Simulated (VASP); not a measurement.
# LuSe (Fm-3m) in VASP: a series of runs, part 2 of 2

VASP 6.6.1. Earlier steps stand in the parts before.

## Step 3: Single point, r2SCAN (20.71 Å³/atom)

This run uses another cell than the first one, of 20.71 Å³/atom.

POSCAR

```
LuSe
1.0
    0.0000000000      2.7460452360      2.7460452360
    2.7460452360      0.0000000000      2.7460452360
    2.7460452360      2.7460452360      0.0000000000
Lu Se
1 1
Direct
    0.0000000000      0.0000000000      0.0000000000
    0.5000000000      0.5000000000      0.5000000000
```

INCAR.step1

```
SYSTEM = LuSe
  ALGO = Normal
  EDIFF = 1E-4
  ENCUT = 520
  GGA = PE
  ISMEAR = 0
  LASPH = .True.
  LCHARG = .False.
  LREAL = .False.
  LWAVE = .True.
  NBANDS = 22
  NELM = 100
  PREC = Accurate
  SIGMA = 0.1
```

INCAR.step2

```
SYSTEM = LuSe
  ALGO = Normal
  EDIFF = 1E-6
  ENCUT = 520
  ISIF = 2
  ISMEAR = 0
  ISTART = 1
  LASPH = .True.
  LCHARG = .False.
  LMIXTAU = .True.
  LREAL = .False.
  LWAVE = .False.
  METAGGA = R2SCAN
  NBANDS = 22
  NELM = 100
  PREC = Accurate
  SIGMA = 0.1
```

KPOINTS

```
k-points
0
Gamma
  14 14 14
  0 0 0
```

Potentials or basis: VASP PAW PBE potentials, release 64 (Lu, Se).

Launch:

```console
cat potpaw_PBE.64/Lu/POTCAR potpaw_PBE.64/Se/POTCAR > POTCAR
cp INCAR.step1 INCAR
mpirun -np 1 vasp_std > vasp.out
cp INCAR.step2 INCAR
mpirun -np 1 vasp_std > vasp.out
```

Wall time 3.9 min (1 thread of Intel Xeon Platinum 8559C (Emerald Rapids), shared host); peak memory 0.25 GiB.

It converged, with:

```yaml
Free_energy: -55.8385 eV
Pressure: 7.2 GPa
Band_gap_on_the_k_mesh: zero (an odd number of electrons rules out a gap without spin polarisation)
```

Levels at points of the mesh, in eV from the Fermi level:
| k point | band 14 | band 15 | band 16 | band 17 | band 18 | band 19 |
| --- | --- | --- | --- | --- | --- | --- |
| (0.00, 0.00, 0.00) | -3.36 | -3.36 | -0.29 | -0.29 | -0.29 | 0.70 |
| (0.50, 0.00, 0.00) | -5.80 | -5.80 | 1.84 | 2.91 | 2.94 | 2.94 |
| (0.50, 0.50, 0.00) | -4.54 | -4.54 | -2.62 | 1.73 | 2.08 | 4.07 |

Caveat: the cell stands under pressure; the PAW data sets were made with another functional, which shifts forces and pressure a little; spin-orbit coupling is left out, which moves the levels of the heavy elements; an odd number of electrons without spin polarisation forces a metal; a magnetic or distorted state may lie lower.

## Step 4: Single point, r2SCAN (22.69 Å³/atom)

This run uses another cell than the first one, of 22.69 Å³/atom.

POSCAR

```
LuSe
1.0
    0.0000000000      2.8310278661      2.8310278661
    2.8310278661      0.0000000000      2.8310278661
    2.8310278661      2.8310278661      0.0000000000
Lu Se
1 1
Direct
    0.0000000000      0.0000000000      0.0000000000
    0.5000000000      0.5000000000      0.5000000000
```

INCAR.step1

```
PREC = Accurate ; ENCUT = 520
ISMEAR = 0 ; SIGMA = 0.1
LREAL = F ; LASPH = T
NELM = 60 ; NBANDS = 22
GGA = PE ; ALGO = Normal
EDIFF = 1E-4 ; LWAVE = T
LCHARG = F
```

INCAR.step2

```
PREC = Accurate ; ENCUT = 520
EDIFF = 1E-7 ; ISMEAR = 0
SIGMA = 0.1 ; LREAL = F
LASPH = T ; NELM = 60
ALGO = Normal ; ISIF = 2
LWAVE = F ; LCHARG = F
METAGGA = R2SCAN ; LMIXTAU = T
NBANDS = 22 ; ISTART = 1
```

KPOINTS

```
Automatic mesh
0
Gamma
  14 14 14
```

Potentials or basis: VASP PAW PBE potentials, release 64 (Lu, Se).

Launch:

```console
cat potpaw_PBE.64/Lu/POTCAR potpaw_PBE.64/Se/POTCAR > POTCAR
cp INCAR.step1 INCAR
mpirun -np 1 vasp_std > vasp.out
cp INCAR.step2 INCAR
mpirun -np 1 vasp_std > vasp.out
```

OUTCAR:

```text
PREC = Accurate
   ENCUT = 520
   EDIFF = 1E-7
   ISMEAR = 0
   LREAL = F
   LASPH = T
   NELM = 60
   ISIF = 2
   METAGGA = R2SCAN
   ISTART = 1

 ion  position               nearest neighbor table
   1  0.000  0.000  0.000-   2 2.83   2 2.83   2 2.83   2 2.83   2 2.83   2 2.83
   2  0.500  0.500  0.500-   1 2.83   1 2.83   1 2.83   1 2.83   1 2.83   1 2.83

  LATTYP: Found a face centered cubic cell.
 ALAT       =     5.6620557322

  Lattice vectors:

[... 785 lines left out ...]

 [... further k-points ...]

------------------------ aborting loop because EDIFF is reached ----------------------------------------

  FORCE on cell =-STRESS in cart. coord.  units (eV):
  Direction    XX          YY          ZZ          XY          YZ          ZX
  --------------------------------------------------------------------------------------
  -------------------------------------------------------------------------------------
  Total       -0.5990920     -0.5990920     -0.5990920      0.0000000      0.0000000     -0.0000000
  in kB      -21.1515227    -21.1515227    -21.1515227      0.0000000      0.0000000     -0.0000000
  external PRESSURE =     -21.1515227 kB  Pullay stress =       0.0000000 kB

 VOLUME and BASIS-vectors are now :
 -----------------------------------------------------------------------------
  energy-cutoff  :      520.00
  volume of cell :       45.38
      direct lattice vectors                 reciprocal lattice vectors
     0.000000000  2.831027866  2.831027866    -0.176614298  0.176614298  0.176614298
     2.831027866  0.000000000  2.831027866     0.176614298 -0.176614298  0.176614298
     2.831027866  2.831027866  0.000000000     0.176614298  0.176614298 -0.176614298

 POSITION                                       TOTAL-FORCE (eV/Angst)
 -----------------------------------------------------------------------------------
      0.00000      0.00000      0.00000         0.000000      0.000000     -0.000000
      2.83103      2.83103      2.83103        -0.000000     -0.000000      0.000000
 -----------------------------------------------------------------------------------
    total drift:                               -0.000000      0.000000      0.000000

  FREE ENERGIE OF THE ION-ELECTRON SYSTEM (eV)
  ---------------------------------------------------
  free  energy   TOTEN  =       -55.8972782133 eV

  energy  without entropy=      -55.8912608369  energy(sigma->0) =      -55.89426953
```

Wall time 4.8 min (1 thread of Intel Xeon Platinum 8559C (Emerald Rapids), shared host); peak memory 0.26 GiB.

Results:

| Property | Result |
| --- | --- |
| Free energy | -55.8973 eV |
| Pressure | -2.1 GPa |
| Band gap on the k mesh | zero (an odd number of electrons rules out a gap without spin polarisation) |

Caveat: the PAW data sets were made with another functional, which shifts forces and pressure a little; spin-orbit coupling is left out, which moves the levels of the heavy elements; an odd number of electrons without spin polarisation forces a metal; a magnetic or distorted state may lie lower.

## Step 5: Single point, r2SCAN (23.35 Å³/atom)

This run uses another cell than the first one, of 23.35 Å³/atom.

POSCAR

```
LuSe
1.0
    0.0000000000      2.8582509579      2.8582509579
    2.8582509579      0.0000000000      2.8582509579
    2.8582509579      2.8582509579      0.0000000000
Lu Se
1 1
Direct
    0.0000000000      0.0000000000      0.0000000000
    0.5000000000      0.5000000000      0.5000000000
```

INCAR.step1

```
SYSTEM = LuSe
PREC = Accurate
ENCUT = 520
ISMEAR = 0
SIGMA = 0.1
LREAL = .FALSE.
LASPH = .TRUE.
NELM = 100
NBANDS = 22
GGA = PE
ALGO = Normal
EDIFF = 1E-4
LWAVE = .TRUE.
LCHARG = .FALSE.
```

INCAR.step2

```
SYSTEM = LuSe
PREC = Accurate
ENCUT = 520
EDIFF = 1E-7
ISMEAR = 0
SIGMA = 0.1
LREAL = .FALSE.
LASPH = .TRUE.
NELM = 100
ALGO = Normal
ISIF = 2
LWAVE = .FALSE.
LCHARG = .TRUE.
METAGGA = R2SCAN
LMIXTAU = .TRUE.
LELF = .TRUE.
LVHAR = .TRUE.
NBANDS = 22
ISTART = 1
```

KPOINTS

```
Automatic mesh
0
G
  14 14 14
  0 0 0
```

Launch:

```console
cat potpaw_PBE.64/Lu/POTCAR potpaw_PBE.64/Se/POTCAR > POTCAR
cp INCAR.step1 INCAR
mpirun -np 1 vasp_std > vasp.out
cp INCAR.step2 INCAR
mpirun -np 1 vasp_std > vasp.out
```

Wall time 4.7 min (1 thread of Intel Xeon Platinum 8559C (Emerald Rapids), shared host); peak memory 0.26 GiB.

Results (log left out):

```yaml
Free_energy: -55.8723 eV
Pressure: -4.3 GPa
Band_gap_on_the_k_mesh: zero (an odd number of electrons rules out a gap without spin polarisation)
```

Levels at points of the mesh, in eV from the Fermi level:
```tsv
k point	band 13	band 14	band 15	band 16	band 17	band 18	band 19	band 20
(0.00, 0.00, 0.00)	-3.56	-3.56	-3.56	-0.19	-0.19	-0.19	0.12	0.66
(0.50, 0.00, 0.00)	-6.76	-5.50	-5.50	1.53	2.46	2.56	2.56	5.36
(0.50, 0.50, 0.00)	-6.53	-4.63	-4.63	-2.23	1.07	1.84	3.51	3.51
```

Caveat: the cell stands under tension; the PAW data sets were made with another functional, which shifts forces and pressure a little; spin-orbit coupling is left out, which moves the levels of the heavy elements; an odd number of electrons without spin polarisation forces a metal; a magnetic or distorted state may lie lower.

## Step 6: Overview

| cell | k mesh | gap on the mesh (eV) | pressure (GPa) |
| --- | --- | --- | --- |
| a = 3.943 Å, angles 60.0°, 2 atoms | 6 × 6 × 6 | none | 2.1 |
| a = 3.883 Å, angles 60.0°, 2 atoms | 14 × 14 × 14 | none | 7.2 |
| a = 4.004 Å, angles 60.0°, 2 atoms | 14 × 14 × 14 | none | -2.1 |
| a = 4.042 Å, angles 60.0°, 2 atoms | 14 × 14 × 14 | none | -4.3 |

Alike in all rows: task single point; level r2SCAN; potentials or basis VASP PAW PBE potentials, release 64 (Lu, Se); no spin polarisation; cutoff (eV) 520; smearing gaussian 0.1 eV.

Caveats: the PAW data sets were made with another functional, which shifts forces and pressure a little; spin-orbit coupling is left out, which moves the levels of the heavy elements; an odd number of electrons without spin polarisation forces a metal; a magnetic or distorted state may lie lower; the cell stands under pressure (at least some runs); the cell stands under tension (at least some runs).

Absolute energies hang on the potentials; compare differences alone.
